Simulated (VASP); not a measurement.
Na3Ru: single point with PBE

Na3Ru:

```xyz
4
Lattice="0.0000 3.4844 3.4844 3.4844 0.0000 3.4844 3.4844 3.4844 0.0000" Properties=species:S:1:pos:R:3 pbc="T T T"
Na    1.7422    1.7422    1.7422
Na    5.2266    5.2266    5.2266
Na    3.4844    3.4844    3.4844
Ru    0.0000    0.0000    0.0000
```

The cell comes from a database or a generator and needn't be the stable form of this composition.

The cell isn't the ideal one: Pd replaced by Ru, lengths x 1.007, strained and moved within the space group.

- Program: VASP 6.6.1
- Task: single point
- Functional: PBE
- Potentials or basis: VASP PAW PBE potentials, release 64 (Na_pv, Ru_pv)
- Cutoff: 520 eV
- k mesh: 4 × 4 × 4
- Occupations: gaussian, width 0.1 eV
- Spin: no spin polarisation
- Dipole correction: no
- Further INCAR settings: ALGO = Normal; EDIFF = 1e-06; NBANDS = 26

```
Pressure               : 2.5 GPa
Band gap on the k mesh : none (metal or under the smearing width)
```

Levels at points of the mesh, in eV from the Fermi level:
```
           k point  band 14  band 15  band 16  band 17  band 18  band 19  band 20  band 21  band 22  band 23
(0.00, 0.00, 0.00)    -0.49    -0.49    -0.49    -0.28    -0.28     4.53     4.53     4.53     6.88     6.88
(0.50, 0.00, 0.00)    -1.14    -0.52    -0.52    -0.06    -0.06     0.07     3.87     3.87     6.05     6.05
(0.50, 0.50, 0.00)    -0.85    -0.41    -0.05    -0.02    -0.02     0.06     2.06     2.06     4.08     5.53
```

Run time: 9.4 s on 1 thread of Intel(R) Xeon(R) 6975P-C (Granite Rapids), on a shared host, peak memory 0.23 GiB.

Caveat: the k mesh is coarse (spacing up to 0.39 Å⁻¹), so the values aren't converged.
